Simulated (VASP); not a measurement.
# IrPt3 (Pm-3m) in VASP: single point with PBEsol

Aim: the single point of IrPt3 with PBEsol.

Everything below comes from runs of VASP 6.6.1. Logs are shortened: lines on timing, memory, paths and dates and some standing lists are left out, and cuts for length are marked.

### 1 The cell of the first run

The structure is cubic, space group Pm-3m (No. 221). The conventional cell has a = 3.951 Å, b = 3.951 Å, c = 3.951 Å, α = 90.00°, β = 90.00°, γ = 90.00°. Within 3.7 Å of Ir (site symmetry m-3m) lie 12 Pt at 2.79 Å. Within 3.7 Å of Pt (site symmetry 4/mmm) lie 4 Ir at 2.79 Å and 8 Pt at 2.79 Å.

### 2 Single point, PBEsol

The input, INCAR:

```
ALGO     = Normal         # electronic algorithm
EDIFF    = 1E-6           # SCF threshold, eV
ENCUT    = 520            # plane-wave cutoff, eV
GGA      = PS             # functional
ISIF     = 2              # what is computed and relaxed
ISMEAR   = -1             # smearing method
LASPH    = True           # aspherical terms in the spheres
LCHARG   = True           # write CHGCAR
LELF     = True           # ELF
LREAL    = False          # projectors in reciprocal space
LVHAR    = True         
LWAVE    = False          # write WAVECAR
NBANDS   = 28             # bands
NELM     = 60             # most SCF steps
PREC     = Accurate       # precision mode
SIGMA    = 0.1            # smearing width, eV
```

The input, KPOINTS:

```
k-points
0
Gamma
  7 7 7
```

The input, POSCAR:

```
IrPt3
1.0
    3.9512530000      0.0000000000      0.0000000000
    0.0000000000      3.9512530000      0.0000000000
    0.0000000000      0.0000000000      3.9512530000
Ir Pt
1 3
Direct
    0.0000000000      0.0000000000      0.0000000000
    0.0000000000      0.5000000000      0.5000000000
    0.5000000000      0.0000000000      0.5000000000
    0.5000000000      0.5000000000      0.0000000000
```

Potentials or basis: VASP PAW PBE potentials, release 64 (Ir, Pt).

Run with:

```console
cat potpaw_PBE.64/Ir/POTCAR potpaw_PBE.64/Pt/POTCAR > POTCAR
mpirun -np 1 vasp_std > vasp.out
```

OUTCAR:

```text
EDIFF = 1E-6
   ENCUT = 520
   GGA = PS
   ISIF = 2
   ISMEAR = -1
   LASPH = True
   LREAL = False
   NELM = 60
   PREC = Accurate

 ion  position               nearest neighbor table
   1  0.000  0.000  0.000-   2 2.79   3 2.79   4 2.79   2 2.79   3 2.79   2 2.79   4 2.79   2 2.79
                             3 2.79   4 2.79   3 2.79   4 2.79
   2  0.000  0.500  0.500-   1 2.79   3 2.79   4 2.79   1 2.79   4 2.79   1 2.79   3 2.79   1 2.79
                             3 2.79   4 2.79   4 2.79   3 2.79
   3  0.500  0.000  0.500-   1 2.79   2 2.79   4 2.79   1 2.79   4 2.79   2 2.79   4 2.79   4 2.79
                             1 2.79   2 2.79   1 2.79   2 2.79
   4  0.500  0.500  0.000-   1 2.79   2 2.79   3 2.79   2 2.79   3 2.79   1 2.79   3 2.79   3 2.79
                             1 2.79   2 2.79   2 2.79   1 2.79

  LATTYP: Found a simple cubic cell.
 ALAT       =     3.9512530000

  Lattice vectors:

 A1 = (   3.9512530000,   0.0000000000,   0.0000000000)
 A2 = (   0.0000000000,   3.9512530000,   0.0000000000)
 A3 = (   0.0000000000,   0.0000000000,   3.9512530000)

Analysis of symmetry for initial positions (statically):
=====================================================================
 Subroutine PRICEL returns:
 Original cell was already a primitive cell.

 Routine SETGRP: Setting up the symmetry group for a
 simple cubic supercell.

 Subroutine GETGRP returns: Found 48 space group operations
 (whereof 48 operations were pure point group operations)
 out of a pool of 48 trial point group operations.

The static configuration has the point symmetry O_h .

Analysis of symmetry for dynamics (positions and initial velocities):
=====================================================================
 Subroutine PRICEL returns:
 Original cell was already a primitive cell.

 Routine SETGRP: Setting up the symmetry group for a
 simple cubic supercell.

 Subroutine GETGRP returns: Found 48 space group operations
 (whereof 48 operations were pure point group operations)
 out of a pool of 48 trial point group operations.

The dynamic configuration has the point symmetry O_h .

 Subroutine INISYM returns: Found 48 space group operations
 (whereof 48 operations are pure point group operations),
 and found     1 'primitive' translations

----------------------------------------------------------------------------------------

                                     Primitive cell

  volume of cell :      61.6885

  direct lattice vectors                    reciprocal lattice vectors
     3.951253000  0.000000000  0.000000000     0.253084275  0.000000000  0.000000000
     0.000000000  3.951253000  0.000000000     0.000000000  0.253084275  0.000000000
     0.000000000  0.000000000  3.951253000     0.000000000  0.000000000  0.253084275

  length of vectors
     3.951253000  3.951253000  3.951253000     0.253084275  0.253084275  0.253084275

  position of ions in fractional coordinates (direct lattice)
     0.000000000  0.000000000  0.000000000
     0.000000000  0.500000000  0.500000000
     0.500000000  0.000000000  0.500000000
     0.500000000  0.500000000  0.000000000

  ion indices of the primitive-cell ions
   primitive index   ion index
                 1           1
                 2           2
                 3           3
                 4           4

----------------------------------------------------------------------------------------

 KPOINTS: k-points

Automatic generation of k-mesh.
 Grid dimensions read from file:
 generate k-points for:    7    7    7

 Generating k-lattice:

  Cartesian coordinates                     Fractional coordinates (reciprocal lattice)
     0.036154896  0.000000000  0.000000000     0.142857143  0.000000000  0.000000000
     0.000000000  0.036154896  0.000000000     0.000000000  0.142857143  0.000000000
     0.000000000  0.000000000  0.036154896     0.000000000  0.000000000  0.142857143

  Length of vectors
     0.036154896  0.036154896  0.036154896

  Shift w.r.t. Gamma in fractional coordinates (k-lattice)
     0.000000000  0.000000000  0.000000000

 Subroutine IBZKPT returns following result:
 ===========================================

 Found     20 irreducible k-points:

 Following reciprocal coordinates:
            Coordinates               Weight
  0.000000  0.000000  0.000000      1.000000
  0.142857  0.000000  0.000000      6.000000
  0.285714  0.000000  0.000000      6.000000
  0.428571  0.000000  0.000000      6.000000
  0.142857  0.142857  0.000000     12.000000
  0.285714  0.142857  0.000000     24.000000
[... 12 lines left out ...]
  0.428571  0.428571  0.285714     24.000000
  0.428571  0.428571  0.428571      8.000000
   k-points           NKPTS =     20   k-points in BZ     NKDIM =     20   number of bands    NBANDS=     28
   number of dos      NEDOS =    301   number of ions     NIONS =      4
   total plane-waves  NPLWV =  27000
   dimension x,y,z NGX =    30 NGY =   30 NGZ =   30
   dimension x,y,z NGXF=    60 NGYF=   60 NGZF=   60
   ions per type =               1   3
   NGX,Y,Z   is equivalent  to a cutoff of  12.62, 12.62, 12.62 a.u.
   NGXF,Y,Z  is equivalent  to a cutoff of  25.24, 25.24, 25.24 a.u.
 SYSTEM =  unknown system
   PREC   = accura    normal or accurate (medium, high low for compatibility)
   ISTART =      0    job   : 0-new  1-cont  2-samecut
   ICHARG =      2    charge: 1-file 2-atom 10-const
   ISPIN  =      1    spin polarized calculation?
   LNONCOLLINEAR =      F non collinear calculations
   LSORBIT =      F    spin-orbit coupling
   LASPH  =      T    aspherical Exc in radial PAW
   ENCUT  =  520.0 eV  38.22 Ry    6.18 a.u.   7.35  7.35  7.35*2*pi/ulx,y,z
   NELM   =     60;   NELMIN=  2; NELMDL= -5     # of ELM steps
   EDIFF  = 0.1E-05   stopping-criterion for ELM
   LREAL  =      F    real-space projection
   EDIFFG = 0.1E-04   stopping-criterion for IOM
   NSW    =      0    number of steps for IOM
   IBRION =     -1    ionic relax: 0-MD 1-quasi-New 2-CG
   NFREE  =      0    steps in history (QN), initial steepest desc. (CG)
   ISIF   =      2    stress and relaxation
   ISYM   =      2    0-nonsym 1-usesym 2-fastsym
   POTIM  = 0.5000    time-step for ionic-motion
   TEBEG  =    0.0;   TEEND  =   0.0 temperature during run
   PSTRESS=    0.0 pullay stress
   NELECT =      39.0000    total number of electrons
   NUPDOWN=      -1.0000    fix difference up-down
   EMIN   =  10.00;   EMAX   =-10.00  energy-range for DOS
   EFERMI =   0.00;   METHOD = LEGACY
   ISMEAR =    -1;   SIGMA  =   0.10  broadening in eV -4-tet -1-fermi 0-gaus
   EFERMI_NEDOS =   21; number of points for ismear=-14 and -15
   IALGO  =     38    algorithm
   IMIX   =      4    mixing-type and parameters
     AMIX     =   0.40;   BMIX     =  1.00
     AMIX_MAG =   1.60;   BMIX_MAG =  1.00
  volume/ion in A,a.u.               =      15.42       104.07
  Fermi-wavevector in a.u.,A,eV,Ry     =   1.405060  2.655178 26.860534  1.974194
  Thomas-Fermi vector in A             =   2.527559
   LORBIT       =      0    0 simple, 1 ext, 2 COOP (PROOUT), +10 PAW based schemes
   GGA     = PS    functional components
   LHFCALC =     F    Hartree Fock is set to
   AEXX    =    0.0000 exact exchange contribution
   IVDW    =     0    specifies the selected vdW correction
   LEPSILON=     F    determine dielectric tensor
   LRPA    =     F    only Hartree local field effects (RPA)
 non-spin polarized calculation
  energy-cutoff  :      520.00
  volume of cell :       61.69
 maximum number of plane-waves:      1677
 NGX is ok and might be reduce to    30
   NGX = 15   NGY = 15   NGZ = 15

 number of electron      39.0000009 magnetization

 Free energy of the ion-electron system (eV)
  ---------------------------------------------------
  ext. energy  EPLUGINS =         0.00000000
  ---------------------------------------------------
  free energy    TOTEN  =       -30.42074648 eV

  energy without entropy =      -30.21318408  energy(sigma->0) =      -30.31696528

 E-fermi :  10.2480     XC(G=0): -13.5225

 val. band max:       10.2401622704   @ k =   0.1429   0.1429   0.0000
 cond. band min:      10.2511299944   @ k =   0.1429   0.1429   0.0000
 fundamental gap:      0.0109677240
 Fermi energy:        10.2479867210

 k-point     1 :       0.0000    0.0000    0.0000
  band No.  band energies     occupation
      1       0.0984      2.00000
      2       3.2309      2.00000
      3       3.3332      2.00000
      4       3.3332      2.00000
      5       3.7597      2.00000
      6       3.7597      2.00000
[... 20 lines left out ...]
     27      19.2033      0.00000
     28      21.3637      0.00000

 k-point     2 :       0.1429    0.0000    0.0000
  band No.  band energies     occupation
      1       0.3682      2.00000
      2       3.3697      2.00000
      3       3.4825      2.00000
      4       3.5370      2.00000
      5       3.8706      2.00000
      6       3.9285      2.00000
[... 20 lines left out ...]
     27      20.6169      0.00000
     28      21.2303      0.00000

 k-point     3 :       0.2857    0.0000    0.0000
  band No.  band energies     occupation
      1       1.1414      2.00000
      2       3.5474      2.00000
      3       3.9705      2.00000
      4       4.0854      2.00000
      5       4.1913      2.00000
      6       4.4303      2.00000
[... 20 lines left out ...]
     27      20.5069      0.00000
     28      20.5069      0.00000

 k-point     4 :       0.4286    0.0000    0.0000
  band No.  band energies     occupation
      1       2.2642      2.00000
      2       3.2810      2.00000
      3       4.5042      2.00000
      4       4.6756      2.00000
      5       4.6928      2.00000
      6       5.2469      2.00000
[... 20 lines left out ...]
     27      19.2260      0.00000
     28      19.2260      0.00000

 k-point     5 :       0.1429    0.1429    0.0000
  band No.  band energies     occupation
      1       0.6286      2.00000
      2       3.5394      2.00000
      3       3.6295      2.00000
      4       3.6641      2.00000
      5       4.0253      2.00000
      6       4.0410      2.00000
[... 20 lines left out ...]
     27      19.8992      0.00000
     28      20.9005      0.00000

 k-point     6 :       0.2857    0.1429    0.0000
  band No.  band energies     occupation
      1       1.3749      2.00000
      2       3.7606      2.00000
      3       4.0412      2.00000
      4       4.1670      2.00000
      5       4.3331      2.00000
      6       4.5166      2.00000
[... 339 lines left out ...]
      5       5.4780      2.00000
      6       5.6369      2.00000
[... 20 lines left out ...]
     27      17.1694      0.00000
     28      22.1541      0.00000

 k-point    18 :       0.4286    0.2857    0.2857
  band No.  band energies     occupation
      1       2.9930      2.00000
      2       3.5608      2.00000
      3       3.9787      2.00000
      4       4.0355      2.00000
      5       5.6667      2.00000
      6       5.7955      2.00000
[... 20 lines left out ...]
     27      18.7762      0.00000
     28      20.4938      0.00000

 k-point    19 :       0.4286    0.4286    0.2857
  band No.  band energies     occupation
      1       3.1465      2.00000
      2       3.4919      2.00000
      3       3.4943      2.00000
      4       3.6424      2.00000
      5       6.0205      2.00000
      6       6.1059      2.00000
[... 20 lines left out ...]
     27      17.2331      0.00000
     28      18.7634      0.00000

 k-point    20 :       0.4286    0.4286    0.4286
  band No.  band energies     occupation
      1       3.0187      2.00000
      2       3.1803      2.00000
      3       3.1906      2.00000
      4       3.1906      2.00000
      5       6.2814      2.00000
      6       6.2814      2.00000
[... 20 lines left out ...]
     27      16.2138      0.00000
     28      17.1907      0.00000

------------------------ aborting loop because EDIFF is reached ----------------------------------------

  FORCE on cell =-STRESS in cart. coord.  units (eV):
  Direction    XX          YY          ZZ          XY          YZ          ZX
  --------------------------------------------------------------------------------------
  -------------------------------------------------------------------------------------
  Total       -4.4580215     -4.4580215     -4.4580215      0.0000000      0.0000000     -0.0000000
  in kB     -115.7839126   -115.7839126   -115.7839126      0.0000000      0.0000000     -0.0000000
  external PRESSURE =    -115.7839126 kB  Pullay stress =       0.0000000 kB

 VOLUME and BASIS-vectors are now :
 -----------------------------------------------------------------------------
  energy-cutoff  :      520.00
  volume of cell :       61.69
      direct lattice vectors                 reciprocal lattice vectors
     3.951253000  0.000000000  0.000000000     0.253084275  0.000000000  0.000000000
     0.000000000  3.951253000  0.000000000     0.000000000  0.253084275  0.000000000
     0.000000000  0.000000000  3.951253000     0.000000000  0.000000000  0.253084275

 POSITION                                       TOTAL-FORCE (eV/Angst)
 -----------------------------------------------------------------------------------
      0.00000      0.00000      0.00000         0.000000      0.000000      0.000000
      0.00000      1.97563      1.97563         0.000000      0.000000      0.000000
      1.97563      0.00000      1.97563         0.000000      0.000000      0.000000
      1.97563      1.97563      0.00000         0.000000      0.000000      0.000000
 -----------------------------------------------------------------------------------
    total drift:                                0.000000      0.000000     -0.000000

  FREE ENERGIE OF THE ION-ELECTRON SYSTEM (eV)
  ---------------------------------------------------
  free  energy   TOTEN  =       -30.4207464804 eV

  energy  without entropy=      -30.2131840819  energy(sigma->0) =      -30.31696528
```

Run time: 41 s. Hardware: 1 thread of Intel Xeon 8259CL, shared host; peak memory 0.19 GiB.

Results:

| Quantity | Value |
| --- | --- |
| Free energy | -30.4207 eV |
| Pressure | -11.6 GPa |
| Band gap on the k mesh | zero (an odd number of electrons rules out a gap without spin polarisation) |

Caveat: the cell stands under tension; the PAW data sets were made with another functional, which shifts forces and pressure a little; spin-orbit coupling is left out, which moves the levels of the heavy elements.
